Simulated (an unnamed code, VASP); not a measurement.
# Cross-check of WS2 (Tungstenite) between VASP and the unnamed code, part 3 of 3

Aim: how closely do two programs agree when they are given the same cell, functional and k mesh? The cell is taken from a series of VASP runs on this material, whose earlier steps may have relaxed, scaled or displaced it; both programs get it as it stands.

VASP 6.6.1 and the unnamed code.

So far: Set-up; the unnamed code: zone-centre phonons, LDA; VASP: zone-centre phonons, LDA.

## 3. VASP: zone-centre phonons, LDA (continued)

Level of this step: LDA, no spin polarisation; plane waves and PAW (W, S) (VASP).

Numbers of over 12 decimals in the logs are rounded to 6 here.

OUTCAR, selected parts (step 3):

```text
ion  position               nearest neighbor table
   1  0.999  0.999  0.999-   3 2.39   3 2.39   3 2.39   2 2.39   2 2.39   2 2.39
   2  0.582  0.582  0.582-   1 2.39   1 2.39   1 2.39
   3  0.750  0.750  0.750-   1 2.39   1 2.39   1 2.39

  LATTYP: Found a trigonal (rhomboedric) cell.
 ALAT       =     6.4273633094
 COS(alpha) =     0.8792940837

 Subroutine GETGRP returns: Found  6 space group operations
 (whereof  6 operations were pure point group operations)

The static configuration has the point symmetry C_3v.

 Found    189 irreducible k-points:

   k-points           NKPTS =    189   k-points in BZ     NKDIM =    189   number of bands    NBANDS=     15

   dimension x,y,z NGX =    48 NGY =   48 NGZ =   48
   dimension x,y,z NGXF=    96 NGYF=   96 NGZF=   96

   ENCUT  =  450.0 eV  33.07 Ry    5.75 a.u.  11.12 11.12 11.12*2*pi/ulx,y,z

   NELECT =      18.0000    total number of electrons

 k-points in reciprocal lattice and weights: Automatic mesh
   0.00000000  0.00000000  0.00000000       0.001
   0.08333333  0.00000000  0.00000000       0.003
   0.16666667  0.00000000  0.00000000       0.003
   0.25000000  0.00000000  0.00000000       0.003
   0.33333333  0.00000000  0.00000000       0.003
   0.41666667  0.00000000  0.00000000       0.003
   0.50000000  0.00000000  0.00000000       0.002
   0.08333333  0.08333333  0.00000000       0.003
   0.16666667  0.08333333  0.00000000       0.007
[...]
-0.41666667  0.50000000  0.41666667       0.003
   0.50000000  0.50000000  0.50000000       0.001

 average (electrostatic) potential at core
       1 -40.3054       2 -86.2261       3 -86.2207

  Total       -1.0429973     -1.0429973     -0.2888748      0.0000000     -0.0000000     -0.0000000
  in kB      -31.3923079    -31.3923079     -8.6946028      0.0000000     -0.0000000     -0.0000000
  external PRESSURE =     -23.8264062 kB  Pullay stress =       0.0000000 kB

  energy-cutoff  :      450.00
  volume of cell :       53.23
      direct lattice vectors                 reciprocal lattice vectors
     1.579000000  0.911636075  6.163333333     0.316656111  0.182821491  0.054083288
    -1.579000000  0.911636075  6.163333333    -0.316656111  0.182821491  0.054083288
     0.000000000 -1.823272150  6.163333333     0.000000000 -0.365642982  0.054083288

 POSITION                                       TOTAL-FORCE (eV/Angst)
 -----------------------------------------------------------------------------------
      0.00000      0.00000     18.47767         0.000000      0.000000      0.001182
      0.00000      0.00000     10.76280         0.000000      0.000000      0.000035
      0.00000      0.00000     13.86527         0.000000     -0.000000     -0.001217
 -----------------------------------------------------------------------------------
    total drift:                               -0.000000      0.000000      0.000012

 MACROSCOPIC STATIC DIELECTRIC TENSOR (including local field effects in DFT)
 ------------------------------------------------------
          13.886150     0.000000     0.000000
           0.000000    13.886150     0.000000
          -0.000000     0.000000     6.275330
 ------------------------------------------------------

 PIEZOELECTRIC TENSOR (including local field effects)  for field in x, y, z        (C/m^2)
          XX          YY          ZZ          XY          YZ          ZX
  --------------------------------------------------------------------------------
  x     0.00000     0.00000     0.00000    -0.36307     0.00000    -0.02052
  y    -0.36307     0.36307    -0.00000     0.00000    -0.02052     0.00000
  z     0.00681     0.00681    -0.06929    -0.00000    -0.00000     0.00000

 BORN EFFECTIVE CHARGES (including local field effects) (in |e|, cummulative output)
 ---------------------------------------------------------------------------------
 ion    1
    1    -0.68076     0.00000     0.00000
    2     0.00000    -0.68076    -0.00000
    3     0.00000    -0.00000    -0.55325
 ion    2
    1     0.33417     0.00000    -0.00000
    2     0.00000     0.33417     0.00000
    3     0.00000     0.00000     0.23755
 ion    3
    1     0.34659     0.00000     0.00000
    2     0.00000     0.34659     0.00000
    3     0.00000     0.00000     0.31570

 Eigenvectors and eigenvalues of the dynamical matrix
 ----------------------------------------------------

   1 f  =   13.041025 THz    81.939177 2PiTHz  435.001770 cm-1    53.933321 meV
             X         Y         Z           dx          dy          dz
      0.000000  0.000000 18.477665     0.000000   -0.000000   -0.507155
      0.000000  0.000000 10.762799    -0.000000    0.000000    0.555280
      0.000000  0.000000 13.865272    -0.000000    0.000000    0.659134

   2 f  =   12.691038 THz    79.740146 2PiTHz  423.327471 cm-1    52.485894 meV
             X         Y         Z           dx          dy          dz
      0.000000  0.000000 18.477665     0.000000   -0.000000   -0.037300
      0.000000  0.000000 10.762799    -0.000000    0.000000    0.749928
      0.000000  0.000000 13.865272    -0.000000   -0.000000   -0.660467

   3 f  =   10.682806 THz    67.122051 2PiTHz  356.340061 cm-1    44.180517 meV
             X         Y         Z           dx          dy          dz
      0.000000  0.000000 18.477665    -0.000000   -0.508517    0.000000
      0.000000  0.000000 10.762799     0.000001    0.608208   -0.000000
      0.000000  0.000000 13.865272     0.000001    0.609503   -0.000000

   4 f  =   10.682806 THz    67.122051 2PiTHz  356.340061 cm-1    44.180517 meV
             X         Y         Z           dx          dy          dz
      0.000000  0.000000 18.477665     0.508517   -0.000000    0.000000
      0.000000  0.000000 10.762799    -0.608208    0.000001   -0.000000
      0.000000  0.000000 13.865272    -0.609503    0.000001   -0.000000

   5 f  =    8.970544 THz    56.363591 2PiTHz  299.225144 cm-1    37.099173 meV
             X         Y         Z           dx          dy          dz
      0.000000  0.000000 18.477665     0.000000    0.000464   -0.000000
      0.000000  0.000000 10.762799    -0.000002   -0.707665    0.000000
      0.000000  0.000000 13.865272     0.000002    0.706548   -0.000000

   6 f  =    8.970544 THz    56.363591 2PiTHz  299.225144 cm-1    37.099173 meV
             X         Y         Z           dx          dy          dz
      0.000000  0.000000 18.477665     0.000464   -0.000000   -0.000000
      0.000000  0.000000 10.762799    -0.707665    0.000002    0.000000
      0.000000  0.000000 13.865272     0.706548   -0.000002    0.000000

   7 f/i=    0.000311 THz     0.001953 2PiTHz    0.010366 cm-1     0.001285 meV
             X         Y         Z           dx          dy          dz
      0.000000  0.000000 18.477665    -0.856753    0.085929    0.000000
      0.000000  0.000000 10.762799    -0.357780    0.035884    0.000000
      0.000000  0.000000 13.865272    -0.357783    0.035884    0.000000

   8 f/i=    0.000311 THz     0.001953 2PiTHz    0.010366 cm-1     0.001285 meV
             X         Y         Z           dx          dy          dz
      0.000000  0.000000 18.477665     0.085929    0.856753    0.000000
      0.000000  0.000000 10.762799     0.035884    0.357780    0.000000
      0.000000  0.000000 13.865272     0.035884    0.357783    0.000000

   9 f/i=    0.000701 THz     0.004403 2PiTHz    0.023374 cm-1     0.002898 meV
             X         Y         Z           dx          dy          dz
      0.000000  0.000000 18.477665    -0.000000    0.000000   -0.861047
      0.000000  0.000000 10.762799    -0.000000    0.000000   -0.359545
      0.000000  0.000000 13.865272    -0.000000    0.000000   -0.359618

 MACROSCOPIC STATIC DIELECTRIC TENSOR IONIC CONTRIBUTION
 ------------------------------------------------------
           0.070985     0.000000     0.000000
           0.000000     0.070985     0.000000
           0.000000     0.000000     0.031918
 ------------------------------------------------------

 ELASTIC MODULI CONTR FROM IONIC RELAXATION (kBar)
 Direction    XX          YY          ZZ          XY          YZ          ZX
 --------------------------------------------------------------------------------
 XX        -484.3545   -337.8514  -1087.0314      0.0000     10.9736     -0.0000
 YY        -337.8514   -484.3545  -1087.0314      0.0000    -10.9736      0.0000
 ZZ       -1087.0314  -1087.0314  -2874.3103      0.0000     -0.0000      0.0000
 XY           0.0000      0.0000      0.0000    -73.2515      0.0000      8.5704
 YZ          10.9736    -10.9736     -0.0000      0.0000  -1428.7303      0.0000
 ZX          -0.0000      0.0000      0.0000      8.5704      0.0000  -1385.6644
 --------------------------------------------------------------------------------

 PIEZOELECTRIC TENSOR IONIC CONTR  for field in x, y, z        (C/m^2)
          XX          YY          ZZ          XY          YZ          ZX
  --------------------------------------------------------------------------------
  x     0.00000     0.00000     0.00000    -0.06777     0.00000    -0.00639
  y    -0.06777     0.06777    -0.00000    -0.00000    -0.00438    -0.00000
  z    -0.01291    -0.01291    -0.03425    -0.00000    -0.00000     0.00000
```

This run has no spin polarisation, so a moment on W, if there is one, isn't seen. Energies printed during the response cycles are not total energies of the cell. The dielectric response converges more slowly with the mesh than energies do, so tensor and charges may still move on a finer one. The data set W keeps the semicore shell frozen, which is cheaper and a little less accurate.

## 4. Differences

Known differences besides the potentials themselves: the two LDA forms differ slightly; the data sets hold 26 valence electrons in the unnamed code (default PAW (the set named soft_2) files) and 18 in VASP; the cutoff is 420 eV in the unnamed code and 450 eV in VASP; VASP's log shows a relativistic correction to its local exchange, the unnamed code's none. Total energies have different zeros and are not compared.

The two programs side by side:

| quantity | unnamed code | VASP | difference |
| --- | --- | --- | --- |
| ε∞ xx | 14.03 | 13.89 | +1.02 % |
| ε∞ yy | 14.03 | 13.89 | +1.02 % |
| ε∞ zz | 6.25 | 6.28 | -0.33 % |
| Born charge of W1 (mean of the diagonal) (e) | -0.63 | -0.64 | +0.01 |
| Born charge of S2 (mean of the diagonal) (e) | 0.30 | 0.30 | 0.00 |
| optical mode 1 to 2 (cm⁻¹) | 297.4 | 299.2 | -0.60 % |
| optical mode 3 to 4 (cm⁻¹) | 354.3 | 356.3 | -0.57 % |
| optical mode 5 (cm⁻¹) | 419.3 | 423.3 | -0.96 % |
| optical mode 6 (cm⁻¹) | 433.1 | 435.0 | -0.43 % |

Modes are paired by rising frequency and degeneracy, not by their patterns, so a pair may still set unlike modes beside each other.

## 5. Results

| Item | Value |
| --- | --- |
| r.m.s. difference of the optical zone-centre modes, each program's sorted by frequency (zone-centre phonons, LDA) | 2.4 cm⁻¹ |
| difference in ε∞ xx (zone-centre phonons, LDA) | +1.0 % |

In words: The r.m.s. difference of the optical zone-centre modes, each program's sorted by frequency is 2.4 cm⁻¹ (zone-centre phonons, LDA). Among the rows given in per cent, the largest difference of the zone-centre phonons, LDA pair is in ε∞ xx, +1.0 %; the dielectric tensor converges slowly with the mesh, which the unnamed code refines and VASP takes as typed. 1 further run of this series is not shown here. Such differences can come from data sets, numerical settings and the points named under the comparisons, not from the functional's error against experiment.

What the underlying runs cost (LDA, WS2, 3 atoms, k-mesh 12×12×12), on shared hosts:

| program | run | cutoff | hardware | wall time |
| --- | --- | --- | --- | --- |
| VASP | DFPT phonons and dielectric response | 450 eV | 4 MPI ranks of Intel Xeon 6975P-C (Granite Rapids) | not given |
| unnamed code | DFPT phonons | 420 eV | 4 threads of Arm Neoverse V1 | 3.8 min |

[Lines on the potential files, build, host, timing and source positions are cut from VASP's logs without a mark.]

[Logs are printed without paths, hosts, clocks, repeated set-up lines and the standing remarks that a program may print on its own settings, such as how far it seeks lower states.]

[Hosts, paths, dates, database ids (printed as entryN), source tags and the programs' standing remarks are cut or masked in the printed files.]
